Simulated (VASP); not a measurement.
# LaAs (Fm-3m) in VASP: further runs

Runs on LaAs. Level: PBE. Tasks: single point.

Everything below comes from runs of VASP 6.6.1. Logs are shortened: lines on timing, memory, paths and dates and some standing lists are left out, and cuts for length are marked.

**1. The structure**

Symmetry: Fm-3m, No. 225, cubic system. The conventional cell has a = 6.125 Å, b = 6.125 Å, c = 6.125 Å, α = 90.00°, β = 90.00°, γ = 90.00°. La (site symmetry m-3m) is surrounded by 6 As at 3.06 Å. As (site symmetry m-3m) is surrounded by 6 La at 3.06 Å.

**2. Single point, PBE, non-collinear spin, zero start, spin-orbit coupling**

INCAR reads:

```
SYSTEM = LaAs
PREC = Accurate
ENCUT = 520
EDIFF = 1E-6
ISMEAR = -1
SIGMA = 0.05
LREAL = .False.
LASPH = .True.
NELM = 150
ALGO = Normal
ISIF = 2
LWAVE = .False.
LCHARG = .False.
MAGMOM = 0 0 0 0 0 0
LORBIT = 11
LSORBIT = .True.
GGA_COMPAT = .False.
LORBMOM = .True.
LMAXMIX = 6
GGA = PE
NBANDS = 28
```

KPOINTS reads:

```
Automatic mesh
0
Gamma
  12 12 12
  0 0 0
```

POSCAR reads:

```
LaAs
1.0
    0.0000000000      3.0625000000      3.0625000000
    3.0625000000      0.0000000000      3.0625000000
    3.0625000000      3.0625000000      0.0000000000
La As
1 1
Direct
    0.0000000000      0.0000000000      0.0000000000
    0.5000000000      0.5000000000      0.5000000000
```

Potentials or basis: VASP PAW PBE potentials, release 64 (La, As).

Run with:

```
$ cat potpaw_PBE.64/La/POTCAR potpaw_PBE.64/As/POTCAR > POTCAR
$ mpirun -np 1 vasp_ncl > vasp.out
```

OUTCAR:

```text
SYSTEM = LaAs
   PREC = Accurate
   ENCUT = 520
   EDIFF = 1E-6
   ISMEAR = -1
   LREAL = .False.
   LASPH = .True.
   NELM = 150
   ISIF = 2
   LORBIT = 11
   LSORBIT = .True.
   GGA = PE

 ion  position               nearest neighbor table
   1  0.000  0.000  0.000-   2 3.06   2 3.06   2 3.06   2 3.06   2 3.06   2 3.06
   2  0.500  0.500  0.500-   1 3.06   1 3.06   1 3.06   1 3.06   1 3.06   1 3.06

  LATTYP: Found a face centered cubic cell.
 ALAT       =     6.1250000000

  Lattice vectors:

 A1 = (   0.0000000000,   3.0625000000,   3.0625000000)
 A2 = (   3.0625000000,   0.0000000000,   3.0625000000)
 A3 = (   3.0625000000,   3.0625000000,   0.0000000000)

Analysis of symmetry for initial positions (statically):
=====================================================================
 Subroutine PRICEL returns:
 Original cell was already a primitive cell.

 Routine SETGRP: Setting up the symmetry group for a
 face centered cubic supercell.

 Subroutine GETGRP returns: Found 48 space group operations
 (whereof 48 operations were pure point group operations)
 out of a pool of 48 trial point group operations.

The static configuration has the point symmetry O_h .

Analysis of symmetry for dynamics (positions and initial velocities):
=====================================================================
 Subroutine PRICEL returns:
 Original cell was already a primitive cell.

 Routine SETGRP: Setting up the symmetry group for a
 face centered cubic supercell.

 Subroutine GETGRP returns: Found 48 space group operations
 (whereof 48 operations were pure point group operations)
 out of a pool of 48 trial point group operations.

The dynamic configuration has the point symmetry O_h .

Analysis of structural, dynamic, and magnetic symmetry:
=====================================================================
 Subroutine PRICEL returns:
 Original cell was already a primitive cell.

 Routine SETGRP: Setting up the symmetry group for a
 face centered cubic supercell.

 Subroutine GETGRP returns: Found 48 space group operations
 (whereof 48 operations were pure point group operations)
 out of a pool of 48 trial point group operations.

The overall configuration has the point symmetry O_h .

 Subroutine INISYM returns: Found 48 space group operations
 (whereof 48 operations are pure point group operations),
 and found     1 'primitive' translations

----------------------------------------------------------------------------------------

                                     Primitive cell

  volume of cell :      57.4458

  direct lattice vectors                    reciprocal lattice vectors
     0.000000000  3.062500000  3.062500000    -0.163265306  0.163265306  0.163265306
     3.062500000  0.000000000  3.062500000     0.163265306 -0.163265306  0.163265306
     3.062500000  3.062500000  0.000000000     0.163265306  0.163265306 -0.163265306

  length of vectors
     4.331029035  4.331029035  4.331029035     0.282783805  0.282783805  0.282783805

  position of ions in fractional coordinates (direct lattice)
     0.000000000  0.000000000  0.000000000
     0.500000000  0.500000000  0.500000000

  ion indices of the primitive-cell ions
   primitive index   ion index
                 1           1
                 2           2

[... 103 lines left out ...]
  volume of cell :       57.45
 maximum number of plane-waves:      3144
   NGX = 17   NGY = 17   NGZ = 17

 number of electron      16.0000000 magnetization      -0.0000000      0.0000000      0.0000000

 number of electron      16.0000000 magnetization       0.0000000     -0.0000000     -0.0000000

 number of electron      16.0000000 magnetization      -0.0000000     -0.0000000     -0.0000000

 number of electron      16.0000000 magnetization       0.0000000      0.0000000      0.0000000

 Free energy of the ion-electron system (eV)
  ---------------------------------------------------
  ext. energy  EPLUGINS =         0.00000000
  ---------------------------------------------------
  free energy    TOTEN  =       -12.99690798 eV

  energy without entropy =      -12.99555477  energy(sigma->0) =      -12.99623138

 E-fermi :   6.1575     XC(G=0):  -9.6906

 val. band max:        6.0759850652   @ k =   0.5000   0.5000   0.0000
 cond. band min:       6.1863479258   @ k =   0.0833   0.0833   0.0000
 fundamental gap:      0.1103628606
 Fermi energy:         6.1574992723

 k-point     1 :       0.0000    0.0000    0.0000
  band No.  band energies     occupation
      1     -25.8997      1.00000
      2     -25.8997      1.00000
      3     -11.0830      1.00000
      4     -11.0830      1.00000
      5      -8.7209      1.00000
      6      -8.7209      1.00000
[... 733 lines left out ...]
     27       9.0527      0.00000
     28       9.0626      0.00000

 [... further k-points ...]
[... 5 lines left out ...]
  --------------------------------------------------------------------------------------
  -------------------------------------------------------------------------------------
  Total        0.8084028      0.8084028      0.8084028      0.0000000      0.0000000     -0.0000000
  in kB       22.5465501     22.5465501     22.5465501      0.0000000      0.0000000     -0.0000000
  external PRESSURE =      22.5465501 kB  Pullay stress =       0.0000000 kB

 VOLUME and BASIS-vectors are now :
 -----------------------------------------------------------------------------
  energy-cutoff  :      520.00
  volume of cell :       57.45
      direct lattice vectors                 reciprocal lattice vectors
     0.000000000  3.062500000  3.062500000    -0.163265306  0.163265306  0.163265306
     3.062500000  0.000000000  3.062500000     0.163265306 -0.163265306  0.163265306
     3.062500000  3.062500000  0.000000000     0.163265306  0.163265306 -0.163265306

 POSITION                                       TOTAL-FORCE (eV/Angst)
 -----------------------------------------------------------------------------------
      0.00000      0.00000      0.00000        -0.000000     -0.000000      0.000000
      3.06250      3.06250      3.06250         0.000000      0.000000     -0.000000
 -----------------------------------------------------------------------------------
    total drift:                                0.000000     -0.000000     -0.000000

  FREE ENERGIE OF THE ION-ELECTRON SYSTEM (eV)
  ---------------------------------------------------
  free  energy   TOTEN  =       -12.9969079831 eV

  energy  without entropy=      -12.9955547700  energy(sigma->0) =      -12.99623138

 orbital moment (x)

 # of ion     p       d       f       tot
 ------------------------------------------------
  1         0.000  -0.000   0.000   0.000
  2         0.000  -0.000   0.000   0.000
 ------------------------------------------------
            0.000  -0.000   0.000   0.000

 orbital moment (y)

 # of ion     p       d       f       tot
 ------------------------------------------------
  1         0.000   0.000   0.000   0.000
  2        -0.000  -0.000   0.000  -0.000
 ------------------------------------------------
            0.000   0.000   0.000   0.000

 orbital moment (z)

 # of ion     p       d       f       tot
 ------------------------------------------------
  1         0.000  -0.000   0.000  -0.000
  2         0.000   0.000   0.000   0.000
 ------------------------------------------------
            0.000  -0.000   0.000  -0.000

 Spin-Orbit-Coupling matrix elements

 Ion:    1  E_soc:     -0.5868009
 l=   1
     0.0000000    -0.0963157    -0.0963157
    -0.0963157     0.0000000    -0.0963157
    -0.0963157    -0.0963157     0.0000000
 l=   2
     0.0000000    -0.0001160     0.0000000    -0.0001160    -0.0012279
    -0.0001160     0.0000000    -0.0009209    -0.0001160    -0.0003070
     0.0000000    -0.0009209     0.0000000    -0.0009209     0.0000000
    -0.0001160    -0.0001160    -0.0009209     0.0000000    -0.0003070
    -0.0012279    -0.0003070     0.0000000    -0.0003070     0.0000000
 l=   3
     0.0000000    -0.0000036     0.0000000     0.0000000     0.0000000    -0.0000169    -0.0001263
    -0.0000036     0.0000000    -0.0000061     0.0000000    -0.0000061    -0.0000097    -0.0000036
     0.0000000    -0.0000061     0.0000000    -0.0000902    -0.0000045    -0.0000238     0.0000000
     0.0000000     0.0000000    -0.0000902     0.0000000    -0.0000902     0.0000000     0.0000000
     0.0000000    -0.0000061    -0.0000045    -0.0000902     0.0000000    -0.0000238     0.0000000
    -0.0000169    -0.0000097    -0.0000238     0.0000000    -0.0000238     0.0000000    -0.0000169
    -0.0001263    -0.0000036     0.0000000     0.0000000     0.0000000    -0.0000169     0.0000000

 Ion:    2  E_soc:     -0.0289368
 l=   1
     0.0000000    -0.0048281    -0.0048281
    -0.0048281     0.0000000    -0.0048281
    -0.0048281    -0.0048281     0.0000000
 l=   2
     0.0000000    -0.0000016     0.0000000    -0.0000016     0.0000069
    -0.0000016     0.0000000     0.0000052    -0.0000016     0.0000017
     0.0000000     0.0000052     0.0000000     0.0000052     0.0000000
    -0.0000016    -0.0000016     0.0000052     0.0000000     0.0000017
     0.0000069     0.0000017     0.0000000     0.0000017     0.0000000
 l=   3
     0.0000000     0.0000000     0.0000000     0.0000000     0.0000000     0.0000000     0.0000000
     0.0000000     0.0000000     0.0000000     0.0000000     0.0000000     0.0000000     0.0000000
     0.0000000     0.0000000     0.0000000     0.0000000     0.0000000     0.0000000     0.0000000
     0.0000000     0.0000000     0.0000000     0.0000000     0.0000000     0.0000000     0.0000000
     0.0000000     0.0000000     0.0000000     0.0000000     0.0000000     0.0000000     0.0000000
     0.0000000     0.0000000     0.0000000     0.0000000     0.0000000     0.0000000     0.0000000
     0.0000000     0.0000000     0.0000000     0.0000000     0.0000000     0.0000000     0.0000000

 total charge

# of ion       s       p       d       f       tot
--------------------------------------------------
    1        2.017   5.665   0.687   0.132   8.502
    2        1.217   1.622   0.010   0.000   2.849
--------------------------------------------------
tot          3.234   7.288   0.698   0.132  11.351

 magnetization (x)

# of ion       s       p       d       f       tot
--------------------------------------------------
    1        0.000   0.000  -0.000  -0.000  -0.000
    2       -0.000  -0.000   0.000   0.000  -0.000
--------------------------------------------------
tot         -0.000  -0.000  -0.000  -0.000  -0.000

 magnetization (y)

# of ion       s       p       d       f       tot
--------------------------------------------------
    1        0.000  -0.000   0.000   0.000   0.000
    2        0.000  -0.000   0.000   0.000   0.000
--------------------------------------------------
tot          0.000  -0.000   0.000   0.000   0.000

 magnetization (z)

# of ion       s       p       d       f       tot
--------------------------------------------------
    1        0.000   0.000   0.000  -0.000   0.000
    2        0.000  -0.000   0.000   0.000   0.000
--------------------------------------------------
tot          0.000  -0.000   0.000  -0.000   0.000
```

Run time: 96 s. Hardware: 1 thread of Intel Xeon 6975P-C (Granite Rapids), shared host; peak memory 0.43 GiB.

What came out:

* Free energy: -12.9969 eV
* Pressure: 2.3 GPa
* Net moment: 0.00 μB per cell
* Valence electrons inside the program's atomic spheres: La 8.50; As 2.85

Moments on the atoms (μB; x, y, z):
```
La  0.00 0.00 0.00
As  0.00 0.00 0.00
```

**3. Single point, PBE**

INCAR reads:

```
ALGO     = Normal         # electronic algorithm
EDIFF    = 1E-6           # SCF threshold, eV
ENCUT    = 520            # plane-wave cutoff, eV
GGA      = PE             # functional
ISIF     = 2              # what is computed and relaxed
ISMEAR   = -1             # smearing method
LASPH    = True           # aspherical terms in the spheres
LCHARG   = False          # write CHGCAR
LREAL    = False          # projectors in reciprocal space
LWAVE    = False          # write WAVECAR
NBANDS   = 15             # bands
NELM     = 100            # most SCF steps
PREC     = Accurate       # precision mode
SIGMA    = 0.05           # smearing width, eV
```

KPOINTS reads:

```
k-points
0
Gamma
  12 12 12
```

POSCAR is that of step 2.

Potentials or basis: VASP PAW PBE potentials, release 64 (La, As).

Run with:

```
$ cat potpaw_PBE.64/La/POTCAR potpaw_PBE.64/As/POTCAR > POTCAR
$ mpirun -np 1 vasp_std > vasp.out
```

It took 19 s on 1 thread of Intel Xeon 6975P-C (Granite Rapids), shared host; peak memory 0.23 GiB.

The run converged. Its results:

```
Free energy            : -12.6907 eV
Pressure               : 2.3 GPa
Band gap on the k mesh : none (metal or under the smearing width)
```

Levels at points of the mesh, in eV from the Fermi level:
```
           k point  band 4  band 5  band 6  band 7  band 8  band 9  band 10  band 11  band 12  band 13
(0.00, 0.00, 0.00)  -15.59   -9.91    0.10    0.10    0.10    1.64     1.64     1.64     2.42     2.54
(0.50, 0.00, 0.00)  -15.63   -8.55   -3.21   -1.75   -1.75    2.29     2.57     2.57     2.83     2.83
(0.50, 0.50, 0.00)  -15.76   -9.55   -1.13   -0.19   -0.19   -0.18     2.68     2.72     2.78     2.78
```

The run has no spin-orbit coupling, so splittings on La are missing.
